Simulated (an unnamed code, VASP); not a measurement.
## Cross-check of Ti (Titanium) between VASP and the unnamed code

One calculation is typed for both programs; each brings its own data sets. How far apart do they land? The cell is taken from a series of runs on this material, whose earlier steps may have relaxed, scaled, displaced or heated it; both programs get it as it stands.

Program: the unnamed code. Level of theory: plane waves, with VASP 6.6.1 beside it; PBEsol. Results are calculated unless marked as measured.

## (1) The structure

Symmetry: P6_3/mmc, No. 194, hexagonal system. The conventional cell has a = 2.892 Å, b = 2.892 Å, c = 4.635 Å, α = 90.00°, β = 90.00°, γ = 120.00°. Ti has 12 Ti at 2.86 to 2.89 Å nearest.

Coordinates:

```xyz
2
Lattice="2.8918 0.0000 0.0000 -1.4459 2.5044 0.0000 0.0000 0.0000 4.6346" Properties=species:S:1:pos:R:3 pbc="T T T"
Ti    0.0000    1.6696    1.1587
Ti    1.4459    0.8348    3.4760
```

## (2) VASP: zone-centre phonons, PBEsol

Second derivatives magnify differences that forces hide, and they need a tight electronic threshold.

Lines of VASP's logs that name or quote its potential files are left out.

File INCAR:

```
SYSTEM = Ti
PREC = Accurate
ENCUT = 500
EDIFF = 1E-08
NELM = 120
ISMEAR = 1
SIGMA = 0.2
LREAL = .FALSE.
ALGO = Normal
GGA = PS
NBANDS = 18
LASPH = .TRUE.
LORBIT = 11
LWAVE = .FALSE.
LCHARG = .FALSE.
ISIF = 2
IBRION = 8
GGA_COMPAT = .FALSE.
KPAR = 2
```

File POSCAR:

```
Ti
1.0
    2.8918327781      0.0000000000      0.0000000000
   -1.4459163890      2.5044006494      0.0000000000
    0.0000000000      0.0000000000      4.6346278106
Ti
2
Direct
    0.3333339571      0.6666672905      0.2500000000
    0.6666672905      0.3333339571      0.7500000000
```

File KPOINTS:

```
Automatic mesh
0
Gamma
18 18 12
0 0 0
```

PAW data sets: Ti_sv (PBE family, release 64).

Started as:

```console
> mpirun -np 2 vasp_std
```

Numbers of over 12 decimals in the logs are rounded to 6 here.

Log:

```text
[banner, memory and clock lines left out]
running    2 mpi-ranks, on    1 nodes
 distrk:  each k-point on    1 cores,    2 groups
 distr:  one band on    1 cores,    1 groups

 POSCAR found type information on POSCAR Ti
 POSCAR found :  1 types and       2 ions
|                                                                             |
|               ----> ADVICE to this user running VASP <----                  |
|                                                                             |
|     You enforced a specific xc type in the INCAR file but a different       |
|     [... a line on the potential file left out ...]
|     I HOPE YOU KNOW WHAT YOU ARE DOING!                                     |
|                                                                             |

 LDA part: xc-table for (Slater+PW92), standard interpolation
 POSCAR, INCAR and KPOINTS ok, starting setup
 FFT: planning ... GRIDC
 FFT: planning ... GRID_SOFT
 FFT: planning ... GRID
 WAVECAR not read
 entering main loop
       N       E                     dE             d eps       ncg     rms          rms(c)
DAV:   1     0.255766956493E+03    0.25577E+03   -0.12986E+04  9324   0.164E+03
DAV:   2     0.109750652011E+02   -0.24479E+03   -0.24160E+03  9506   0.453E+02
DAV:   3    -0.177377787398E+02   -0.28713E+02   -0.28401E+02 17604   0.127E+02
DAV:   4    -0.188683965719E+02   -0.11306E+01   -0.11299E+01 10688   0.266E+01
DAV:   5    -0.189227564934E+02   -0.54360E-01   -0.54350E-01 14636   0.413E+00    0.128E+01
DAV:   6    -0.166829611271E+02    0.22398E+01   -0.80091E+00 10940   0.299E+01    0.319E+00
DAV:   7    -0.166561804731E+02    0.26781E-01   -0.88501E-01 14234   0.717E+00    0.210E+00
DAV:   8    -0.166843359920E+02   -0.28156E-01   -0.23260E-01 10906   0.586E+00    0.751E-01
DAV:   9    -0.166748194377E+02    0.95166E-02   -0.55447E-02 11104   0.247E+00    0.723E-02
DAV:  10    -0.166751886876E+02   -0.36925E-03   -0.29550E-03 13670   0.373E-01    0.983E-02
DAV:  11    -0.166752571257E+02   -0.68438E-04   -0.25225E-04 11000   0.123E-01    0.350E-02
DAV:  12    -0.166752499320E+02    0.71937E-05   -0.39233E-05 11596   0.534E-02    0.657E-03
DAV:  13    -0.166752500424E+02   -0.11035E-06   -0.13115E-06 11600   0.104E-02    0.602E-04
DAV:  14    -0.166752501791E+02   -0.13679E-06   -0.23789E-07 14384   0.312E-03    0.826E-04
DAV:  15    -0.166752501563E+02    0.22885E-07   -0.23785E-08  9618   0.126E-03    0.125E-04
DAV:  16    -0.166752501913E+02   -0.35035E-07   -0.22994E-09  5356   0.324E-04    0.221E-05
DAV:  17    -0.166752501926E+02   -0.13138E-08   -0.90828E-10  5302   0.228E-04
   1 F= -.16675250E+02 E0= -.16676844E+02  d E =0.478127E-02
 Linear response reoptimize wavefunctions to high precision
DAV:   1    -0.166752501898E+02    0.28458E-08   -0.34132E-10  5382   0.128E-04
DAV:   2    -0.166752501898E+02   -0.35016E-10   -0.17720E-10  5244   0.849E-05
 Linear response DOF=           2
 Linear response progress:
  Degree of freedom:   1/  2
       N       E                     dE             d eps       ncg     rms          rms(c)
 HAMIL_LR internal error: the vector H(1)-e(1) S(1) |phi(0)> is not orthogonal t
 o |phi(0)>         260           1  1.658133793600972E-004
 HAMIL_LR internal error: the vector H(1)-e(1) S(1) |phi(0)> is not orthogonal t
 o |phi(0)>         260           2  1.727715148462927E-004
 HAMIL_LR internal error: the vector H(1)-e(1) S(1) |phi(0)> is not orthogonal t
 o |phi(0)>         260           9 -8.575992870719306E-004
 HAMIL_LR internal error: the vector H(1)-e(1) S(1) |phi(0)> is not orthogonal t
 o |phi(0)>         260          10 -5.450043809201860E-004
 HAMIL_LR internal error: the vector H(1)-e(1) S(1) |phi(0)> is not orthogonal t
 o |phi(0)>         260          11 -1.213022436343525E-004
 HAMIL_LR internal error: the vector H(1)-e(1) S(1) |phi(0)> is not orthogonal t
 o |phi(0)>         260          13 -1.729371928530510E-004
 HAMIL_LR internal error: the vector H(1)-e(1) S(1) |phi(0)> is not orthogonal t
 o |phi(0)>         260          14 -1.128038617012328E-004
 HAMIL_LR internal error: the vector H(1)-e(1) S(1) |phi(0)> is not orthogonal t
 o |phi(0)>         260          15 -1.703397917501293E-004
 HAMIL_LR internal error: the vector H(1)-e(1) S(1) |phi(0)> is not orthogonal t
 o |phi(0)>         260          16 -1.870458413418437E-004
 HAMIL_LR internal error: the vector H(1)-e(1) S(1) |phi(0)> is not orthogonal t
 o |phi(0)>         260          18 -1.971979541146099E-004
 HAMIL_LR internal error: the vector H(1)-e(1) S(1) |phi(0)> is not orthogonal t
 o |phi(0)>         262           1  1.662697820744852E-004
 HAMIL_LR internal error: the vector H(1)-e(1) S(1) |phi(0)> is not orthogonal t
 o |phi(0)>         262           2  1.729598606594399E-004
 HAMIL_LR internal error: the vector H(1)-e(1) S(1) |phi(0)> is not orthogonal t
[...]
HAMIL_LR internal error: the vector H(1)-e(1) S(1) |phi(0)> is not orthogonal t
 o |phi(0)>        1130          15 -1.665005604474246E-004
 HAMIL_LR internal error: the vector H(1)-e(1) S(1) |phi(0)> is not orthogonal t
 o |phi(0)>        1130          16 -2.910749888752062E-004
 HAMIL_LR internal error: the vector H(1)-e(1) S(1) |phi(0)> is not orthogonal t
 o |phi(0)>        1132           2  3.468955614057772E-004
[...]
o |phi(0)>        1140           9 -4.597607477474508E-004
 HAMIL_LR internal error: the vector H(1)-e(1) S(1) |phi(0)> is not orthogonal t
 o |phi(0)>        1140          13 -2.913759736664634E-004
 HAMIL_LR internal error: the vector H(1)-e(1) S(1) |phi(0)> is not orthogonal t
 o |phi(0)>        1140          15 -1.441959971886786E-004
 HAMIL_LR internal error: the vector H(1)-e(1) S(1) |phi(0)> is not orthogonal t
 o |phi(0)>        1140          16 -2.530648056458806E-004
 HAMIL_LR internal error: the vector H(1)-e(1) S(1) |phi(0)> is not orthogonal t
 o |phi(0)>        1140          17 -1.117664062529888E-004
 HAMIL_LR internal error: the vector H(1)-e(1) S(1) |phi(0)> is not orthogonal t
 o |phi(0)>        1142           1  3.474484005784826E-004
 HAMIL_LR internal error: the vector H(1)-e(1) S(1) |phi(0)> is not orthogonal t
 o |phi(0)>        1142          10 -3.027175493973550E-004
 HAMIL_LR internal error: the vector H(1)-e(1) S(1) |phi(0)> is not orthogonal t
 o |phi(0)>        1142          11 -1.850794736777406E-004
 HAMIL_LR internal error: the vector H(1)-e(1) S(1) |phi(0)> is not orthogonal t
 o |phi(0)>        1142          13 -2.169954011819186E-004
 HAMIL_LR internal error: the vector H(1)-e(1) S(1) |phi(0)> is not orthogonal t
 o |phi(0)>        1142          15 -1.230407910849385E-004
 HAMIL_LR internal error: the vector H(1)-e(1) S(1) |phi(0)> is not orthogonal t
 o |phi(0)>        1142          16 -3.277165891126255E-004
 HAMIL_LR internal error: the vector H(1)-e(1) S(1) |phi(0)> is not orthogonal t
 o |phi(0)>        1142          17 -1.267820711798873E-004
 HAMIL_LR internal error: the vector H(1)-e(1) S(1) |phi(0)> is not orthogonal t
 o |phi(0)>        1144           1  3.477678119488303E-004
 HAMIL_LR internal error: the vector H(1)-e(1) S(1) |phi(0)> is not orthogonal t
 o |phi(0)>        1144          10 -3.063612175997071E-004
 HAMIL_LR internal error: the vector H(1)-e(1) S(1) |phi(0)> is not orthogonal t
 o |phi(0)>        1144          11 -1.156782874859735E-004
 HAMIL_LR internal error: the vector H(1)-e(1) S(1) |phi(0)> is not orthogonal t
 o |phi(0)>        1144          13 -2.841549927520559E-004
 HAMIL_LR internal error: the vector H(1)-e(1) S(1) |phi(0)> is not orthogonal t
 o |phi(0)>        1144          15 -1.163190834133077E-004
 HAMIL_LR internal error: the vector H(1)-e(1) S(1) |phi(0)> is not orthogonal t
 o |phi(0)>        1144          16 -2.723728706436890E-004
 HAMIL_LR internal error: the vector H(1)-e(1) S(1) |phi(0)> is not orthogonal t
 o |phi(0)>        1144          17 -1.835263047150204E-004
 HAMIL_LR internal error: the vector H(1)-e(1) S(1) |phi(0)> is not orthogonal t
 o |phi(0)>        1146           2  3.475022393326626E-004
 HAMIL_LR internal error: the vector H(1)-e(1) S(1) |phi(0)> is not orthogonal t
 o |phi(0)>        1146           9 -1.578034376856080E-004
 HAMIL_LR internal error: the vector H(1)-e(1) S(1) |phi(0)> is not orthogonal t
 o |phi(0)>        1146          11 -1.432215924440650E-004
 HAMIL_LR internal error: the vector H(1)-e(1) S(1) |phi(0)> is not orthogonal t
 o |phi(0)>        1146          13 -2.007418754786938E-004
 HAMIL_LR internal error: the vector H(1)-e(1) S(1) |phi(0)> is not orthogonal t
 o |phi(0)>        1146          15 -2.441332075475700E-004
 HAMIL_LR internal error: the vector H(1)-e(1) S(1) |phi(0)> is not orthogonal t
 o |phi(0)>        1146          18 -2.527344158311934E-004
 HAMIL_LR internal error: the vector H(1)-e(1) S(1) |phi(0)> is not orthogonal t
 o |phi(0)>        1148           2 -1.738428145262162E-004
 HAMIL_LR internal error: the vector H(1)-e(1) S(1) |phi(0)> is not orthogonal t
 o |phi(0)>        1148           9  1.244227279389443E-004
 HAMIL_LR internal error: the vector H(1)-e(1) S(1) |phi(0)> is not orthogonal t
 o |phi(0)>        1148          14  1.173162016947504E-004
 HAMIL_LR internal error: the vector H(1)-e(1) S(1) |phi(0)> is not orthogonal t
 o |phi(0)>        1148          18  1.440855193382551E-004
RMM:  33    -0.544478683993E+00    0.69419E-08   -0.65565E-08110739   0.177E-04    0.232E-06
 first order change of Fermi-energy  -0.11990E-03
 force on displaced ion       1 direction 1 :  -1.385  -0.001   0.000
 Linear response progress:
  Degree of freedom:   2/  2
       N       E                     dE             d eps       ncg     rms          rms(c)
RMM:   1    -0.685356297118E+00   -0.68536E+00    0.30590E+01 14269   0.145E+02
RMM:   2    -0.649168044114E+00    0.36188E-01   -0.34735E-01 26363   0.477E+00    0.291E-01
RMM:   3    -0.647060163065E+00    0.21079E-02   -0.25199E-02 28754   0.131E+00    0.130E-01
RMM:   4    -0.648287899029E+00   -0.12277E-02   -0.10828E-02 32936   0.589E-01    0.552E-02
RMM:   5    -0.648704838246E+00   -0.41694E-03   -0.20247E-03 31129   0.242E-01    0.203E-02
RMM:   6    -0.649274697920E+00   -0.56986E-03   -0.85116E-04 35186   0.128E-01    0.113E-02
RMM:   7    -0.649601498244E+00   -0.32680E-03   -0.15267E-04 34947   0.571E-02    0.739E-03
RMM:   8    -0.650119304729E+00   -0.51781E-03   -0.51086E-05 31628   0.341E-02    0.240E-03
RMM:   9    -0.650132226489E+00   -0.12922E-04   -0.15879E-05 35111   0.172E-02    0.947E-04
RMM:  10    -0.650107211687E+00    0.25015E-04   -0.76308E-06 34831   0.963E-03    0.302E-04
RMM:  11    -0.650110803507E+00   -0.35918E-05   -0.28476E-06 36430   0.556E-03    0.240E-04
RMM:  12    -0.650118097658E+00   -0.72942E-05   -0.21234E-06 34734   0.347E-03    0.901E-05
RMM:  13    -0.650121864947E+00   -0.37673E-05   -0.15037E-06 36167   0.233E-03    0.966E-05
RMM:  14    -0.650119650592E+00    0.22144E-05   -0.16968E-06 35054   0.160E-03    0.239E-05
[...]
RMM:  19    -0.650120044882E+00   -0.86915E-07   -0.67520E-07 36284   0.551E-04    0.296E-05
RMM:  20    -0.650119943283E+00    0.10160E-06   -0.57870E-07 32045   0.496E-04    0.445E-05
RMM:  21    -0.650120298852E+00   -0.35557E-06   -0.79834E-07 30749   0.478E-04    0.227E-05
RMM:  22    -0.650120427682E+00   -0.12883E-06   -0.69737E-07 31635   0.418E-04    0.147E-05
RMM:  23    -0.650120510089E+00   -0.82407E-07   -0.56158E-07 33369   0.377E-04    0.106E-05
RMM:  24    -0.650120523404E+00   -0.13315E-07   -0.47733E-07 35781   0.344E-04    0.963E-06
RMM:  25    -0.650120501736E+00    0.21668E-07   -0.44359E-07 34416   0.319E-04    0.897E-06
RMM:  26    -0.650120482960E+00    0.18776E-07   -0.43491E-07 35098   0.299E-04    0.925E-06
 first order change of Fermi-energy  -0.18295E-03
 force on displaced ion       1 direction 3 :  -0.000  -0.000  -2.987
 Linear response finished
```

OUTCAR, selected parts (step 2):

```text
ion  position               nearest neighbor table
   1  0.333  0.667  0.250-   2 2.86   2 2.86   2 2.86   2 2.86   2 2.86   2 2.86
   2  0.667  0.333  0.750-   1 2.86   1 2.86   1 2.86   1 2.86   1 2.86   1 2.86

  LATTYP: Found a hexagonal cell.
 ALAT       =     2.8918327781
 C/A-ratio  =     1.6026610687

 Subroutine GETGRP returns: Found 24 space group operations
 (whereof 12 operations were pure point group operations)

The static configuration has the point symmetry D_3d.
 The point group associated with its full space group is D_6h.

 Found    259 irreducible k-points:

   k-points           NKPTS =    259   k-points in BZ     NKDIM =    259   number of bands    NBANDS=     18

   dimension x,y,z NGX =    24 NGY =   24 NGZ =   36
   dimension x,y,z NGXF=    48 NGYF=   48 NGZF=   72

   ENCUT  =  500.0 eV  36.75 Ry    6.06 a.u.   5.27  5.27  8.45*2*pi/ulx,y,z

   NELECT =      24.0000    total number of electrons

 k-points in reciprocal lattice and weights: Automatic mesh
   0.00000000  0.00000000  0.00000000       0.000
   0.05555556  0.00000000  0.00000000       0.002
   0.11111111  0.00000000  0.00000000       0.002
   0.16666667  0.00000000  0.00000000       0.002
   0.22222222  0.00000000  0.00000000       0.002
   0.27777778  0.00000000  0.00000000       0.002
   0.33333333  0.00000000  0.00000000       0.002
   0.38888889  0.00000000  0.00000000       0.002
   0.44444444  0.00000000  0.00000000       0.002
[...]
0.33333333  0.27777778  0.50000000       0.003
   0.33333333  0.33333333  0.50000000       0.001

 average (electrostatic) potential at core
       1 -71.8616       2 -71.8617

  Total       -0.0646769     -0.0646769     -0.3808826     -0.0000000     -0.0000000      0.0000000
  in kB       -3.0872210     -3.0872210    -18.1806681     -0.0000000     -0.0000000      0.0000000
  external PRESSURE =      -8.1183700 kB  Pullay stress =       0.0000000 kB

  energy-cutoff  :      500.00
  volume of cell :       33.57
      direct lattice vectors                 reciprocal lattice vectors
     2.891832778  0.000000000  0.000000000     0.345801461  0.199648567  0.000000000
    -1.445916389  2.504400649  0.000000000     0.000000000  0.399297133  0.000000000
     0.000000000  0.000000000  4.634627811     0.000000000  0.000000000  0.215767056

 POSITION                                       TOTAL-FORCE (eV/Angst)
 -----------------------------------------------------------------------------------
      0.00000      1.66960      1.15866        -0.000000     -0.000000      0.000000
      1.44592      0.83480      3.47597         0.000000      0.000000      0.000000
 -----------------------------------------------------------------------------------
    total drift:                               -0.001733     -0.003002      0.000004

 Eigenvectors and eigenvalues of the dynamical matrix
 ----------------------------------------------------

   1 f  =    5.522204 THz    34.697033 2PiTHz  184.200908 cm-1    22.837992 meV
             X         Y         Z           dx          dy          dz
      0.000001  1.669602  1.158657     0.000000    0.000000   -0.707107
      1.445917  0.834802  3.475971     0.000000    0.000000    0.707107

   2 f  =    3.760865 THz    23.630210 2PiTHz  125.448945 cm-1    15.553680 meV
             X         Y         Z           dx          dy          dz
      0.000001  1.669602  1.158657    -0.218386   -0.672538    0.000000
      1.445917  0.834802  3.475971     0.218386    0.672538    0.000000

   3 f  =    3.760865 THz    23.630210 2PiTHz  125.448945 cm-1    15.553680 meV
             X         Y         Z           dx          dy          dz
      0.000001  1.669602  1.158657     0.672538   -0.218386    0.000000
      1.445917  0.834802  3.475971    -0.672538    0.218386    0.000000

   4 f  =    0.000000 THz     0.000000 2PiTHz    0.000002 cm-1     0.000000 meV
             X         Y         Z           dx          dy          dz
      0.000001  1.669602  1.158657    -0.686656    0.168830    0.000000
      1.445917  0.834802  3.475971    -0.686656    0.168830    0.000000

   5 f  =    0.000000 THz     0.000000 2PiTHz    0.000000 cm-1     0.000000 meV
             X         Y         Z           dx          dy          dz
      0.000001  1.669602  1.158657     0.000000    0.000000    0.707107
      1.445917  0.834802  3.475971     0.000000    0.000000    0.707107

   6 f/i=    0.000000 THz     0.000000 2PiTHz    0.000001 cm-1     0.000000 meV
             X         Y         Z           dx          dy          dz
      0.000001  1.669602  1.158657    -0.168830   -0.686656    0.000000
      1.445917  0.834802  3.475971    -0.168830   -0.686656    0.000000

 ELASTIC MODULI CONTR FROM IONIC RELAXATION (kBar)
 Direction    XX          YY          ZZ          XY          YZ          ZX
 --------------------------------------------------------------------------------
 XX        -156.5150    156.5150      0.0000     -0.0000     -0.0000     -0.0000
 YY         156.5150   -156.5150      0.0000     -0.0000     -0.0000     -0.0000
 ZZ           0.0000      0.0000     -0.0000      0.0000      0.0000      0.0000
 XY          -0.0000     -0.0000      0.0000   -156.5150     -0.0000     -0.0000
 YZ          -0.0000     -0.0000      0.0000     -0.0000     -0.0000     -0.0000
 ZX          -0.0000     -0.0000      0.0000     -0.0000     -0.0000     -0.0000
 --------------------------------------------------------------------------------
```

[end of part 1 of 2]

[Lines on the potential files, build, host, timing and source positions are cut from VASP's logs without a mark.]

[Logs are printed without paths, hosts, clocks, repeated set-up lines and the standing remarks that a program may print on its own settings, such as how far it seeks lower states.]

[Hosts, paths, dates, database ids (printed as entryN), source tags and the programs' standing remarks are cut or masked in the printed files.]

[VASP runs that did not converge can be left out without a line of their own.]
